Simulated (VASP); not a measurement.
# YIn in VASP: further runs

YIn is run at these levels: PBEsol+D4; tasks: single point.

Program: VASP 6.6.1. These are calculated values, not measurements. Logs are shortened: lines on timing, memory, paths and dates and some standing lists are left out, and cuts for length are marked.

## 1. The cell of the first run

It takes space group Pm-3m (No. 221, cubic). The conventional cell has a = 3.810 Å, b = 3.810 Å, c = 3.810 Å, α = 90.00°, β = 90.00°, γ = 90.00°. Within 4.3 Å of Y (site symmetry m-3m) lie 8 In at 3.30 Å and 6 Y at 3.81 Å. In (site symmetry m-3m) has 8 Y at 3.30 Å and 6 In at 3.81 Å within 4.3 Å.

## 2. Single point, PBEsol+D4

INCAR

```
SYSTEM = YIn
ALGO     = Normal         ! electronic algorithm
EDIFF    = 1E-6           ! SCF threshold, eV
ENCUT    = 520            ! plane-wave cutoff, eV
GGA      = PS             ! functional
ISIF     = 2              ! what is computed and relaxed
ISMEAR   = -1             ! smearing method
IVDW     = 13             ! dispersion correction
LASPH    = .True.         ! aspherical terms in the spheres
LCHARG   = .True.         ! write CHGCAR
LELF     = .True.         ! ELF
LREAL    = .False.        ! projectors in reciprocal space
LVHAR    = .True.       
LWAVE    = .False.        ! write WAVECAR
NBANDS   = 19             ! bands
NELM     = 100            ! most SCF steps
PREC     = Accurate       ! precision mode
SIGMA    = 0.15           ! smearing width, eV
```

KPOINTS

```
k-points
0
Gamma
  6 6 6
  0 0 0
```

POSCAR

```
YIn
1.0
    3.8100000000      0.0000000000      0.0000000000
    0.0000000000      3.8100000000      0.0000000000
    0.0000000000      0.0000000000      3.8100000000
Y In
1 1
Direct
    0.5000000000      0.5000000000      0.5000000000
    0.0000000000      0.0000000000      0.0000000000
```

Potentials or basis: VASP PAW PBE potentials, release 64 (Y_sv, In_d).

Started as:

```bash
cat potpaw_PBE.64/Y_sv/POTCAR potpaw_PBE.64/In_d/POTCAR > POTCAR
mpirun -np 1 vasp_std > vasp.out
```

OUTCAR:

```text
SYSTEM = YIn
   EDIFF = 1E-6
   ENCUT = 520
   GGA = PS
   ISIF = 2
   ISMEAR = -1
   IVDW = 13
   LASPH = .True.
   LREAL = .False.
   NELM = 100
   PREC = Accurate

 ion  position               nearest neighbor table
   1  0.500  0.500  0.500-   2 3.30   2 3.30   2 3.30   2 3.30   2 3.30   2 3.30   2 3.30   2 3.30

   2  0.000  0.000  0.000-   1 3.30   1 3.30   1 3.30   1 3.30   1 3.30   1 3.30   1 3.30   1 3.30

  LATTYP: Found a simple cubic cell.
 ALAT       =     3.8100000000

  Lattice vectors:

 A1 = (   3.8100000000,   0.0000000000,   0.0000000000)
 A2 = (   0.0000000000,   3.8100000000,   0.0000000000)
 A3 = (   0.0000000000,   0.0000000000,   3.8100000000)

Analysis of symmetry for initial positions (statically):
=====================================================================
 Subroutine PRICEL returns:
 Original cell was already a primitive cell.

 Routine SETGRP: Setting up the symmetry group for a
 simple cubic supercell.

 Subroutine GETGRP returns: Found 48 space group operations
 (whereof 48 operations were pure point group operations)
 out of a pool of 48 trial point group operations.

The static configuration has the point symmetry O_h .

Analysis of symmetry for dynamics (positions and initial velocities):
=====================================================================
 Subroutine PRICEL returns:
 Original cell was already a primitive cell.

 Routine SETGRP: Setting up the symmetry group for a
 simple cubic supercell.

 Subroutine GETGRP returns: Found 48 space group operations
 (whereof 48 operations were pure point group operations)
 out of a pool of 48 trial point group operations.

The dynamic configuration has the point symmetry O_h .

 Subroutine INISYM returns: Found 48 space group operations
 (whereof 48 operations are pure point group operations),
 and found     1 'primitive' translations

----------------------------------------------------------------------------------------

                                     Primitive cell

  volume of cell :      55.3063

  direct lattice vectors                    reciprocal lattice vectors
     3.810000000  0.000000000  0.000000000     0.262467192  0.000000000  0.000000000
     0.000000000  3.810000000  0.000000000     0.000000000  0.262467192  0.000000000
     0.000000000  0.000000000  3.810000000     0.000000000  0.000000000  0.262467192

  length of vectors
     3.810000000  3.810000000  3.810000000     0.262467192  0.262467192  0.262467192

  position of ions in fractional coordinates (direct lattice)
[... 72 lines left out ...]
   ENCUT  =  520.0 eV  38.22 Ry    6.18 a.u.   7.08  7.08  7.08*2*pi/ulx,y,z
   NELM   =    100;   NELMIN=  2; NELMDL= -5     # of ELM steps
   EDIFF  = 0.1E-05   stopping-criterion for ELM
   LREAL  =      F    real-space projection
   EDIFFG = 0.1E-04   stopping-criterion for IOM
   NSW    =      0    number of steps for IOM
   IBRION =     -1    ionic relax: 0-MD 1-quasi-New 2-CG
   NFREE  =      0    steps in history (QN), initial steepest desc. (CG)
   ISIF   =      2    stress and relaxation
   ISYM   =      2    0-nonsym 1-usesym 2-fastsym
   POTIM  = 0.5000    time-step for ionic-motion
   TEBEG  =    0.0;   TEEND  =   0.0 temperature during run
   PSTRESS=    0.0 pullay stress
   NELECT =      24.0000    total number of electrons
   NUPDOWN=      -1.0000    fix difference up-down
   EMIN   =  10.00;   EMAX   =-10.00  energy-range for DOS
   EFERMI =   0.00;   METHOD = LEGACY
   ISMEAR =    -1;   SIGMA  =   0.15  broadening in eV -4-tet -1-fermi 0-gaus
   EFERMI_NEDOS =   21; number of points for ismear=-14 and -15
   IALGO  =     38    algorithm
   IMIX   =      4    mixing-type and parameters
     AMIX     =   0.40;   BMIX     =  1.00
     AMIX_MAG =   1.60;   BMIX_MAG =  1.00
  volume/ion in A,a.u.               =      27.65       186.61
  Fermi-wavevector in a.u.,A,eV,Ry     =   1.239425  2.342174 20.900922  1.536174
  Thomas-Fermi vector in A             =   2.373909
   LORBIT       =      0    0 simple, 1 ext, 2 COOP (PROOUT), +10 PAW based schemes
   GGA     = PS    functional components
   LHFCALC =     F    Hartree Fock is set to
   AEXX    =    0.0000 exact exchange contribution
   IVDW    =    13    specifies the selected vdW correction
   LEPSILON=     F    determine dielectric tensor
   LRPA    =     F    only Hartree local field effects (RPA)
 non-spin polarized calculation
  energy-cutoff  :      520.00
  volume of cell :       55.31
 maximum number of plane-waves:      1503
   NGX = 15   NGY = 15   NGZ = 15

 number of electron      23.9999988 magnetization

 Free energy of the ion-electron system (eV)
  ---------------------------------------------------
  ext. energy  EPLUGINS =         0.00000000
  ---------------------------------------------------
  free energy    TOTEN  =       -10.88173342 eV

  energy without entropy =      -10.77690582  energy(sigma->0) =      -10.82931962

 E-fermi :   5.5052     XC(G=0): -10.2055

 val. band max:        5.3321000958   @ k =   0.1667   0.0000   0.0000
 cond. band min:       5.5474743080   @ k =   0.3333   0.0000   0.0000
 fundamental gap:      0.2153742122
 Fermi energy:         5.5052034684

 k-point     1 :       0.0000    0.0000    0.0000
  band No.  band energies     occupation
      1     -37.4869      2.00000
      2     -17.4200      2.00000
      3     -17.4200      2.00000
      4     -17.4200      2.00000
      5      -8.7859      2.00000
      6      -8.7859      2.00000
[... 417 lines left out ...]
      6      -8.7594      2.00000
[... 11 lines left out ...]
     18      10.0918      0.00000
     19      12.2089      0.00000

------------------------ aborting loop because EDIFF is reached ----------------------------------------

  DFT-D4 for vdW energy calculation

  Edisp (eV):   -0.36264

  FORCE on cell =-STRESS in cart. coord.  units (eV):
  Direction    XX          YY          ZZ          XY          YZ          ZX
  --------------------------------------------------------------------------------------
  -------------------------------------------------------------------------------------
  Total      -1.81352    -1.81352    -1.81352    -0.00000    -0.00000    -0.00000
  in kB     -52.53620   -52.53620   -52.53620    -0.00000    -0.00000    -0.00000
  external pressure =      -52.54 kB  Pullay stress =        0.00 kB

 VOLUME and BASIS-vectors are now :
 -----------------------------------------------------------------------------
  energy-cutoff  :      520.00
  volume of cell :       55.31
      direct lattice vectors                 reciprocal lattice vectors
     3.810000000  0.000000000  0.000000000     0.262467192  0.000000000  0.000000000
     0.000000000  3.810000000  0.000000000     0.000000000  0.262467192  0.000000000
     0.000000000  0.000000000  3.810000000     0.000000000  0.000000000  0.262467192

 POSITION                                       TOTAL-FORCE (eV/Angst)
 -----------------------------------------------------------------------------------
      1.90500      1.90500      1.90500         0.000000      0.000000      0.000000
      0.00000      0.00000      0.00000         0.000000      0.000000      0.000000
 -----------------------------------------------------------------------------------
    total drift:                                0.000000      0.000000      0.000000

  FREE ENERGIE OF THE ION-ELECTRON SYSTEM (eV)
  ---------------------------------------------------
  free  energy   TOTEN  =       -11.2443753074 eV

  energy  without entropy=      -11.1395477070  energy(sigma->0) =      -11.19196151
```

stdout:

```text
POSCAR found type information on POSCAR Y In
 POSCAR found :  2 types and       2 ions
 scaLAPACK will be used
 -----------------------------------------------------------------------------
|                                                                             |
|                                                                             |
|     You enforced a specific xc type in the INCAR file but a different       |
|     I HOPE YOU KNOW WHAT YOU ARE DOING!                                     |
|                                                                             |
 -----------------------------------------------------------------------------

 LDA part: xc-table for (Slater+PW92), standard interpolation
 POSCAR, INCAR and KPOINTS ok, starting setup
 FFT: planning ... GRIDC
 FFT: planning ... GRID_SOFT
 FFT: planning ... GRID
 WAVECAR not read
 entering main loop
```

It took 16 s on 1 thread of AMD EPYC 7R13 (Zen 3), shared host; peak memory 0.15 GiB.

Results:

* Free energy: -11.2444 eV
* Pressure: -5.3 GPa
* Band gap on the k mesh: zero (bands 12 and 13 overlap by 2.52 eV)
* Dispersion energy per atom: -0.181 eV

Levels at points of the mesh, in eV from the Fermi level:
```
           k point  band 9  band 10  band 11  band 12  band 13  band 14  band 15  band 16
(0.00, 0.00, 0.00)  -14.22    -7.87    -0.27    -0.27     2.86     2.86     2.86     3.33
(0.50, 0.00, 0.00)  -14.17    -5.65    -3.99     0.16     0.65     0.65     3.38     4.36
(0.50, 0.50, 0.00)  -14.11    -5.12    -1.44    -1.44    -0.41     2.09     2.09     4.47
(0.50, 0.50, 0.50)  -14.11    -2.64    -2.35    -2.35    -2.35     3.55     3.55     3.55
```

Caveat: the cell stands under tension; the PAW data sets were made with another functional, which shifts forces and pressure a little; spin-orbit coupling is left out, which moves the levels of the heavy elements.

[end of part 1 of 3]
